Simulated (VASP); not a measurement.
# Ti3Pt: the relaxed cell at several levels, part 2 of 3

Aim: relax Ti3Pt at several levels and hold each cell against experiment. The start is a cell from a database of measured crystal structures.

VASP 6.6.1, plane waves and PAW; the level of theory is named at each step.

Still holding for the runs below: The k-mesh is coarse for a metal.

So far. Step 2 (Relaxation with LDA): It ends with forces that vanish by symmetry and a pressure of -0.03 GPa. The volume lies -5.5 % from that of the database's start, which holds the thermal and zero-point expansion of its experiment. LDA is known to overbind. The conventional cell has a = 4.936 Å.

### Step 3. Relaxation with PBEsol

This step: PBEsol; plane waves and PAW (Ti_sv, Pt) (VASP 6.6.1).

PBEsol restores the gradient expansion of exchange and is tuned for the cells of solids.

File INCAR:

```
SYSTEM = Ti3Pt
PREC = Accurate
ENCUT = 520
EDIFF = 1E-06
NELM = 100
ISMEAR = -1
SIGMA = 0.05
LREAL = .FALSE.
ALGO = Normal
GGA = PS
NBANDS = 57
LASPH = .TRUE.
LORBIT = 11
LWAVE = .FALSE.
LCHARG = .FALSE.
KPAR = 8
IBRION = 2
NSW = 60
ISIF = 3
EDIFFG = -0.01
```

File POSCAR:

```
Ti3Pt
1.0
    5.0300000000      0.0000000000      0.0000000000
    0.0000000000      5.0300000000      0.0000000000
    0.0000000000      0.0000000000      5.0300000000
Ti Pt
6 2
Direct
    0.2500000000      0.0000000000      0.5000000000
    0.5000000000      0.7500000000      0.0000000000
    0.7500000000      0.0000000000      0.5000000000
    0.5000000000      0.2500000000      0.0000000000
    0.0000000000      0.5000000000      0.7500000000
    0.0000000000      0.5000000000      0.2500000000
    0.0000000000      0.0000000000      0.0000000000
    0.5000000000      0.5000000000      0.5000000000
```

File KPOINTS:

```
Automatic mesh
0
Gamma
4 4 4
0 0 0
```

Potentials, in the order of the species: Ti_sv and Pt (PBE family, release 64).

The run is started by

```sh
$ mpirun -np 8 vasp_std
```

The program printed:

```text
[banner, memory and clock lines left out]
running    8 mpi-ranks, on    1 nodes
 distrk:  each k-point on    1 cores,    8 groups
 distr:  one band on    1 cores,    1 groups

 POSCAR found type information on POSCAR TiPt
 POSCAR found :  2 types and       8 ions
 [... a notice as in an earlier step ...]

 [... a notice as in an earlier step ...]

 LDA part: xc-table for (Slater+PW92), standard interpolation
 POSCAR, INCAR and KPOINTS ok, starting setup
 FFT: planning ... GRIDC
 FFT: planning ... GRID_SOFT
 FFT: planning ... GRID
 WAVECAR not read
 entering main loop
       N       E                     dE             d eps       ncg     rms          rms(c)
DAV:   1     0.129500935316E+04    0.12950E+04   -0.44896E+04  1156   0.198E+03
DAV:   2     0.111462572408E+03   -0.11835E+04   -0.11523E+04  1140   0.608E+02
DAV:   3    -0.552715211309E+02   -0.16673E+03   -0.16021E+03  1712   0.194E+02
DAV:   4    -0.761499709634E+02   -0.20878E+02   -0.20407E+02  1696   0.617E+01
DAV:   5    -0.776800525912E+02   -0.15301E+01   -0.15251E+01  1759   0.144E+01    0.263E+01
DAV:   6    -0.696961041473E+02    0.79839E+01   -0.26982E+01  1451   0.332E+01    0.707E+00
DAV:   7    -0.693728240210E+02    0.32328E+00   -0.36708E+00  1544   0.856E+00    0.337E+00
DAV:   8    -0.693743232859E+02   -0.14993E-02   -0.51071E-01  1526   0.318E+00    0.245E+00
DAV:   9    -0.693735885290E+02    0.73476E-03   -0.28273E-01  1599   0.351E+00    0.493E-01
DAV:  10    -0.693703823755E+02    0.32062E-02   -0.41231E-02  1526   0.132E+00    0.287E-01
DAV:  11    -0.693709379316E+02   -0.55556E-03   -0.39333E-03  1624   0.324E-01    0.132E-01
DAV:  12    -0.693709887408E+02   -0.50809E-04   -0.71724E-04  1510   0.152E-01    0.232E-02
DAV:  13    -0.693709587580E+02    0.29983E-04   -0.39169E-05  1647   0.410E-02    0.668E-03
DAV:  14    -0.693709602705E+02   -0.15125E-05   -0.22075E-06  1072   0.916E-03    0.312E-03
DAV:  15    -0.693709604254E+02   -0.15494E-06   -0.45374E-07   814   0.506E-03
   1 F= -.69370960E+02 E0= -.69330052E+02  d E =-.693710E+02
 curvature:   0.00 expect dE= 0.000E+00 dE for cont linesearch  0.000E+00
 trial: gam= 0.00000 g(F)=  0.206E-49 g(S)=  0.289E+00 ort = 0.000E+00 (trialstep = 0.100E+01)
 search vector abs. value=  0.289E+00
 bond charge predicted
       N       E                     dE             d eps       ncg     rms          rms(c)
DAV:   1    -0.748168844076E+02   -0.54459E+01   -0.14341E+02  1404   0.878E+01    0.196E+01
DAV:   2    -0.697046811891E+02    0.51122E+01   -0.24979E+01  1436   0.316E+01    0.731E+00
DAV:   3    -0.692023656967E+02    0.50232E+00   -0.52104E+00  1445   0.114E+01    0.310E+00
DAV:   4    -0.691927793692E+02    0.95863E-02   -0.14106E+00  1437   0.570E+00    0.154E+00
DAV:   5    -0.692403750924E+02   -0.47596E-01   -0.17848E-01  1721   0.155E+00    0.626E-01
DAV:   6    -0.692857013765E+02   -0.45326E-01   -0.11059E-01  1632   0.828E-01    0.657E-01
DAV:   7    -0.693088559056E+02   -0.23155E-01   -0.29446E-02  1809   0.593E-01    0.237E-01
DAV:   8    -0.693122963817E+02   -0.34405E-02   -0.98568E-03  1810   0.280E-01    0.137E-01
DAV:   9    -0.693132361559E+02   -0.93977E-03   -0.19915E-03  1632   0.183E-01    0.209E-02
DAV:  10    -0.693132867530E+02   -0.50597E-04   -0.39819E-04  1695   0.610E-02    0.235E-02
DAV:  11    -0.693133056335E+02   -0.18881E-04   -0.42540E-05  1250   0.304E-02    0.216E-03
DAV:  12    -0.693133082655E+02   -0.26320E-05   -0.95929E-06  1313   0.962E-03    0.147E-03
DAV:  13    -0.693133081916E+02    0.73909E-07   -0.26381E-07   692   0.310E-03
   2 F= -.69313308E+02 E0= -.69276515E+02  d E =0.576522E-01
 trial-energy change:    0.057652  1 .order    0.066391   -0.288799    0.421580
 step:   0.4246(harm=  0.4065)  dis= 0.00000  next Energy=   -69.432938 (dE=-0.620E-01)
 bond charge predicted
       N       E                     dE             d eps       ncg     rms          rms(c)
DAV:   1    -0.712049405094E+02   -0.18916E+01   -0.47828E+01  1372   0.539E+01    0.107E+01
DAV:   2    -0.695769811414E+02    0.16280E+01   -0.91809E+00  1444   0.190E+01    0.424E+00
DAV:   3    -0.693768506843E+02    0.20013E+00   -0.13688E+00  1428   0.567E+00    0.129E+00
DAV:   4    -0.693965837669E+02   -0.19733E-01   -0.38270E-01  1532   0.283E+00    0.671E-01
DAV:   5    -0.694080520959E+02   -0.11468E-01   -0.39685E-02  1586   0.768E-01    0.410E-01
DAV:   6    -0.694223862456E+02   -0.14334E-01   -0.34070E-02  1455   0.511E-01    0.455E-01
DAV:   7    -0.694331077748E+02   -0.10722E-01   -0.15924E-02  1664   0.500E-01    0.106E-01
DAV:   8    -0.694337776922E+02   -0.66992E-03   -0.64436E-03  1585   0.186E-01    0.404E-02
DAV:   9    -0.694339004798E+02   -0.12279E-03   -0.45435E-04  1490   0.835E-02    0.183E-02
DAV:  10    -0.694339039722E+02   -0.34924E-05   -0.72988E-05  1463   0.254E-02    0.413E-03
DAV:  11    -0.694339038304E+02    0.14180E-06   -0.23987E-06   953   0.730E-03
   3 F= -.69433904E+02 E0= -.69394914E+02  d E =-.629434E-01
 curvature:  -0.20 expect dE=-0.209E-05 dE for cont linesearch -0.209E-05
 trial: gam=-0.00593 g(F)=  0.472E-53 g(S)=  0.103E-04 ort = 0.172E-02 (trialstep = 0.885E+00)
 search vector abs. value=  0.466E-09
 reached required accuracy - stopping structural energy minimisation
```

It took 36 s on 8 MPI ranks of Intel Xeon 6975P-C (Granite Rapids), shared host; peak memory 2.5 GiB.

Parts of OUTCAR (step 3):

```text
 Found     10 irreducible k-points:

   NELECT =      92.0000    total number of electrons

 E-fermi :   9.6351

 k-point     1 :       0.0000    0.0000    0.0000
  band No.  band energies     occupation
    ...
     45       8.8162      2.00000
     46       8.8162      2.00000
     47       9.2493      1.99911
     48       9.2493      1.99911
     49       9.2553      1.99899
     50      10.7117      0.00000
     51      10.7117      0.00000
     52      11.0731      0.00000
     53      11.0731      0.00000
     54      11.0731      0.00000
    ...

 k-point     2 :       0.2500    0.0000    0.0000
  band No.  band energies     occupation
    ...
     44       9.0402      1.99999
     45       9.2548      1.99900
     46       9.2548      1.99900
     47       9.3530      1.99292
     48       9.6717      0.64885
     49       9.7003      0.42689
     50      10.5147      0.00000
     51      10.8942      0.00000
     52      10.9763      0.00000
     53      10.9998      0.00000
    ...

  Total       -0.0238409     -0.0238409     -0.0238409      0.0000000      0.0000000     -0.0000000
  in kB       -0.3095466     -0.3095466     -0.3095466      0.0000000      0.0000000     -0.0000000
  external PRESSURE =      -0.3095466 kB  Pullay stress =       0.0000000 kB

  energy-cutoff  :      520.00
  volume of cell :      123.40
      direct lattice vectors                 reciprocal lattice vectors
     4.978544813  0.000000000 -0.000000000     0.200861906 -0.000000000 -0.000000000
     0.000000000  4.978544813 -0.000000000     0.000000000  0.200861906  0.000000000
     0.000000000  0.000000000  4.978544813     0.000000000  0.000000000  0.200861906

 POSITION                                       TOTAL-FORCE (eV/Angst)
 -----------------------------------------------------------------------------------
      1.24464      0.00000      2.48927        -0.000000      0.000000     -0.000000
      2.48927      3.73391     -0.00000         0.000000     -0.000000      0.000000
      3.73391      0.00000      2.48927         0.000000      0.000000      0.000000
      2.48927      1.24464     -0.00000         0.000000     -0.000000     -0.000000
      0.00000      2.48927      3.73391         0.000000     -0.000000      0.000000
      0.00000      2.48927      1.24464        -0.000000     -0.000000      0.000000
      0.00000      0.00000      0.00000        -0.000000     -0.000000      0.000000
      2.48927      2.48927      2.48927        -0.000000     -0.000000      0.000000
 -----------------------------------------------------------------------------------
    total drift:                                0.000000     -0.000000      0.000000

  FREE ENERGIE OF THE ION-ELECTRON SYSTEM (eV)
  ---------------------------------------------------
  free  energy   TOTEN  =       -69.4339038304 eV

  energy  without entropy=      -69.3559237845  energy(sigma->0) =      -69.39491381

 total charge
# of ion       s       p       d       tot
------------------------------------------
    1        2.241   6.146   1.968  10.355
    2        2.241   6.146   1.968  10.355
    3        2.241   6.146   1.968  10.355
    4        2.241   6.146   1.968  10.355
    5        2.241   6.146   1.968  10.355
    6        2.241   6.146   1.968  10.355
    7        0.819   0.789   7.886   9.494
    8        0.819   0.789   7.886   9.494
--------------------------------------------------
tot         15.084  38.454  27.577  81.116

[... 9 parts as in an earlier step ...]

[... 5 further parts left out ...]
```

The PAW data sets were made with PBE, which is usual practice but a small mismatch for other functionals.

The steps of the relaxation:

```csv
step,energy less that of the first step (eV),largest force (eV/Å),pressure (GPa),volume (Å³)
1,0.0000,0.0000,-5.03,127.26
2,0.0577,0.0000,7.90,118.28
3,-0.0629,0.0000,-0.03,123.40
```

```csv
"conventional cell, symmetrised",before,after,change
a (Å),5.030,4.979,-1.0 %
b (Å),5.030,4.979,-1.0 %
c (Å),5.030,4.979,-1.0 %
volume (Å³/atom),15.91,15.42,-3.0 %
```

Final coordinates:

```xyz
8
Lattice="4.9785 0.0000 0.0000 0.0000 4.9785 0.0000 0.0000 0.0000 4.9785" Properties=species:S:1:pos:R:3 pbc="T T T"
Ti    1.2446    0.0000    2.4893
Ti    2.4893    3.7339    0.0000
Ti    3.7339    0.0000    2.4893
Ti    2.4893    1.2446    0.0000
Ti    0.0000    2.4893    3.7339
Ti    0.0000    2.4893    1.2446
Pt    0.0000    0.0000    0.0000
Pt    2.4893    2.4893    2.4893
```

This step gave:

```yaml
free_energy_toten: -69.4339 eV
energy_at_zero_smearing: -69.3949 eV
fermi_energy: 9.635 eV
pressure: -0.03095 GPa
scf_cycles_over_all_ionic_steps: 39
```

It ends at 15.42 Å³/atom, -3.0 % from the start, with -0.03 GPa left. The conventional cell has a = 4.979 Å.

### Step 4. Relaxation with r2SCAN

This step: r2SCAN; plane waves and PAW (Ti_sv, Pt) (VASP 6.6.1).

r2SCAN adds the kinetic-energy density, costs more than a GGA and is run with LASPH.

INCAR, as its differences from that of step 3:

```diff
@@ -9,5 +9,5 @@
 ALGO = Normal
-GGA = PS
+METAGGA = R2SCAN
+LASPH = .TRUE.
 NBANDS = 57
-LASPH = .TRUE.
 LORBIT = 11
```

POSCAR is that of step 3.

KPOINTS is that of step 3.

The run is started by

```sh
$ mpirun -np 8 vasp_std
```

The program printed:

```text
[banner, memory and clock lines left out]
running    8 mpi-ranks, on    1 nodes
[...]
[... a notice as in an earlier step ...]

 [... a notice as in an earlier step ...]

 LDA part: xc-table for (None), standard interpolation
 POSCAR, INCAR and KPOINTS ok, starting setup
[...]
entering main loop
       N       E                     dE             d eps       ncg     rms          rms(c)
DAV:   1     0.121703887806E+04    0.12170E+04   -0.45998E+04  1156   0.203E+03
DAV:   2    -0.168175980685E+02   -0.12339E+04   -0.12023E+04  1140   0.628E+02
DAV:   3    -0.192974709467E+03   -0.17616E+03   -0.16936E+03  1721   0.203E+02
DAV:   4    -0.217566474718E+03   -0.24592E+02   -0.24060E+02  1728   0.668E+01
[...]
DAV:  15    -0.186335268010E+03   -0.19442E-05   -0.19126E-06  1000   0.730E-03    0.798E-03
DAV:  16    -0.186335272046E+03   -0.40362E-05   -0.19464E-06   968   0.937E-03    0.208E-03
DAV:  17    -0.186335271525E+03    0.52131E-06   -0.24840E-07   744   0.386E-03
[...]
2 F= -.18633488E+03 E0= -.18629459E+03  d E =0.389558E-03
 trial-energy change:    0.000390  1 .order    0.000338   -0.001747    0.002424
 step:   0.4012(harm=  0.4189)  dis= 0.00000  next Energy=  -186.335619 (dE=-0.347E-03)
[...]
N       E                     dE             d eps       ncg     rms          rms(c)
DAV:   1    -0.186346621061E+03   -0.11739E-01   -0.29924E-01  1316   0.431E+00    0.804E-01
DAV:   2    -0.186336704680E+03    0.99164E-02   -0.57031E-02  1468   0.151E+00    0.351E-01
DAV:   3    -0.186335570090E+03    0.11346E-02   -0.98441E-03  1502   0.496E-01    0.120E-01
DAV:   4    -0.186335493373E+03    0.76717E-04   -0.25922E-03  1468   0.224E-01    0.718E-02
DAV:   5    -0.186335535711E+03   -0.42338E-04   -0.26857E-04  1467   0.689E-02    0.241E-02
DAV:   6    -0.186335624447E+03   -0.88736E-04   -0.47462E-04  1570   0.477E-02    0.360E-02
DAV:   7    -0.186335628866E+03   -0.44187E-05   -0.22564E-05  1220   0.231E-02    0.227E-02
DAV:   8    -0.186335628459E+03    0.40678E-06   -0.25658E-05  1430   0.312E-02    0.462E-03
DAV:   9    -0.186335628854E+03   -0.39486E-06   -0.23270E-06   836   0.862E-03
   3 F= -.18633563E+03 E0= -.18629508E+03  d E =-.357329E-03
[...]
reached required accuracy - stopping structural energy minimisation
```

The job ended after 89 s (8 MPI ranks; peak memory 2.6 GiB).

Parts of OUTCAR (step 4):

```text
  Total        0.0063946      0.0063946      0.0063946      0.0000000     -0.0000000      0.0000000
  in kB        0.0806866      0.0806866      0.0806866      0.0000000     -0.0000000      0.0000000
  external PRESSURE =       0.0806866 kB  Pullay stress =       0.0000000 kB

 POSITION                                       TOTAL-FORCE (eV/Angst)
 -----------------------------------------------------------------------------------
      1.25655      0.00000      2.51311        -0.000000      0.000000      0.000000
      2.51311      3.76966      0.00000         0.000000      0.000000      0.000000
      3.76966      0.00000      2.51311         0.000000     -0.000000     -0.000000
      2.51311      1.25655     -0.00000        -0.000000     -0.000000      0.000000
     -0.00000      2.51311      3.76966         0.000000     -0.000000     -0.000000
     -0.00000      2.51311      1.25655        -0.000000      0.000000     -0.000000
     -0.00000      0.00000      0.00000        -0.000000      0.000000     -0.000000
      2.51311      2.51311      2.51311        -0.000000      0.000000     -0.000000
 -----------------------------------------------------------------------------------
    total drift:                               -0.000000     -0.000000      0.000000

  FREE ENERGIE OF THE ION-ELECTRON SYSTEM (eV)
  ---------------------------------------------------
  free  energy   TOTEN  =      -186.3356288539 eV

  energy  without entropy=     -186.2545370308  energy(sigma->0) =     -186.29508294

[... 2 parts as in an earlier step ...]

[... 2 further parts left out ...]
[key lines of the parts left out:]
E-fermi :   9.4382
```

Little changed from the start: no atom moved by 0.005 Å and no cell edge by 0.1 %.

It ends at 15.87 Å³/atom, -0.2 % from the start, with 0.01 GPa left. The conventional cell has a = 5.026 Å.

### Step 5. Relaxation with r2SCAN + rVV10

This step: r2SCAN with rVV10; plane waves and PAW (Ti_sv, Pt) (VASP 6.6.1).

LUSE_VDW switches on a nonlocal correlation term for dispersion.

INCAR, as its differences from that of step 4:

```diff
@@ -10,2 +10,6 @@
 METAGGA = R2SCAN
+LUSE_VDW = .TRUE.
+IVDW_NL = 2
+BPARAM = 11.95
+CPARAM = 0.0093
 LASPH = .TRUE.
```

POSCAR is that of step 4.

KPOINTS is that of step 4.

The run is started by

```sh
$ mpirun -np 8 vasp_std
```

The program printed:

```text
[banner, memory and clock lines left out]
running    8 mpi-ranks, on    1 nodes
[...]
[... a notice as in an earlier step ...]

|                                                                             |
|               ----> ADVICE to this user running VASP <----                  |
|                                                                             |
|     You have switched on vdW-DFT.                                           |
|     This routine was written and supplied by Jiri Klimes. We recommend      |
|     that you carefully read and cite the following publications:            |
|       J. Klimes, D.R. Bowler, A. Michelides                                 |
|          J. Phys.: Cond Matt. 22 022201 (2010)                              |
|       J. Klimes, D.R. Bowler, A. Michelides                                 |
|          Phys. Rev. B. 83, 195131 (2011)                                    |
|     and references therein.                                                 |
[...]
Total rVV10 correction in eV:      1.9356275    96.6611850
Total rVV10 correction in eV:      1.9356275    96.6611850
Total rVV10 correction in eV:      1.9356275    96.6611850
DAV:  10    -0.184395375468E+03    0.60938E-06   -0.13710E-06   755   0.620E-03
Total rVV10 correction in eV:      1.9356226    96.6611850
Total rVV10 correction in eV:      1.9356226    96.6611850
Total rVV10 correction in eV:      1.9356226    96.6611850
Total rVV10 correction in eV:      1.9356226    96.6611850
Total rVV10 correction in eV:      1.9356226    96.6611850
Total rVV10 correction in eV:      1.9356226    96.6611850
Total rVV10 correction in eV:      1.9356226    96.6611850
Total rVV10 correction in eV:      1.9356226    96.6611850
Total rVV10 correction in eV:      1.9356218    96.6611850
Total rVV10 correction in eV:      1.9356218    96.6611850
Total rVV10 correction in eV:      1.9356218    96.6611850
Total rVV10 correction in eV:      1.9356218    96.6611850
Total rVV10 correction in eV:      1.9356218    96.6611850
Total rVV10 correction in eV:      1.9356218    96.6611850
Total rVV10 correction in eV:      1.9356218    96.6611850
Total rVV10 correction in eV:      1.9356218    96.6611850
   3 F= -.18439538E+03 E0= -.18435547E+03  d E =-.612814E-02
[...]
reached required accuracy - stopping structural energy minimisation
```

Elapsed: 4.7 min, on 8 MPI ranks; peak memory 4.4 GiB; 30 min of CPU time.

OUTCAR, selected parts (step 5):

```text
  Total        0.0125905      0.0125905      0.0125905      0.0000000     -0.0000000      0.0000000
  in kB        0.1600164      0.1600164      0.1600164      0.0000000     -0.0000000      0.0000000
  external PRESSURE =       0.1600164 kB  Pullay stress =       0.0000000 kB

 POSITION                                       TOTAL-FORCE (eV/Angst)
 -----------------------------------------------------------------------------------
      1.25353      0.00000      2.50707         0.000000      0.000000     -0.000000
      2.50707      3.76060      0.00000        -0.000000      0.000000     -0.000000
      3.76060      0.00000      2.50707        -0.000000      0.000000      0.000000
      2.50707      1.25353      0.00000         0.000000     -0.000000      0.000000
     -0.00000      2.50707      3.76060         0.000000     -0.000000     -0.000000
     -0.00000      2.50707      1.25353        -0.000000     -0.000000      0.000000
     -0.00000      0.00000      0.00000        -0.000000     -0.000000     -0.000000
      2.50707      2.50707      2.50707        -0.000000     -0.000000     -0.000000
 -----------------------------------------------------------------------------------
    total drift:                               -0.000000     -0.000000      0.000000

  FREE ENERGIE OF THE ION-ELECTRON SYSTEM (eV)
  ---------------------------------------------------
  free  energy   TOTEN  =      -184.3953754680 eV

  energy  without entropy=     -184.3155561290  energy(sigma->0) =     -184.35546580

[... 2 parts as in an earlier step ...]

[... 2 further parts left out ...]
[key lines of the parts left out:]
E-fermi :   9.5154
```

Relaxation path:

```csv
step,energy less that of the first step (eV),largest force (eV/Å),pressure (GPa),volume (Å³)
1,0.0000,0.0000,-1.62,127.26
2,0.0071,0.0000,2.47,124.33
3,-0.0061,0.0000,0.02,126.06
```

```csv
"conventional cell, symmetrised",before,after,change
a (Å),5.030,5.014,-0.3 %
b (Å),5.030,5.014,-0.3 %
c (Å),5.030,5.014,-0.3 %
volume (Å³/atom),15.91,15.76,-0.9 %
```

Final coordinates:

```xyz
8
Lattice="5.0141 0.0000 0.0000 0.0000 5.0141 0.0000 0.0000 0.0000 5.0141" Properties=species:S:1:pos:R:3 pbc="T T T"
Ti    1.2535    0.0000    2.5071
Ti    2.5071    3.7606    0.0000
Ti    3.7606    0.0000    2.5071
Ti    2.5071    1.2535    0.0000
Ti    0.0000    2.5071    3.7606
Ti    0.0000    2.5071    1.2535
Pt    0.0000    0.0000    0.0000
Pt    2.5071    2.5071    2.5071
```

It ends at 15.76 Å³/atom, -0.9 % from the start, with 0.02 GPa left. The conventional cell has a = 5.014 Å. Against plain r2SCAN, the dispersion term moves a by -0.2 %.

[end of part 2 of 3]

[Lines on the potential files, build, host, timing and source positions are cut from VASP's logs without a mark.]

[Logs are printed without paths, hosts, clocks, repeated set-up lines and the standing remarks that a program may print on its own settings, such as how far it seeks lower states.]

[Hosts, paths, dates, database ids (printed as entryN), source tags and the programs' standing remarks are cut or masked in the printed files.]

[A measured line is paired with the nearest computed mode of its activity, which favours agreement.]

[In band tables of VASP the shares of atoms and orbitals are scaled to a sum of 1 inside the atoms' spheres.]
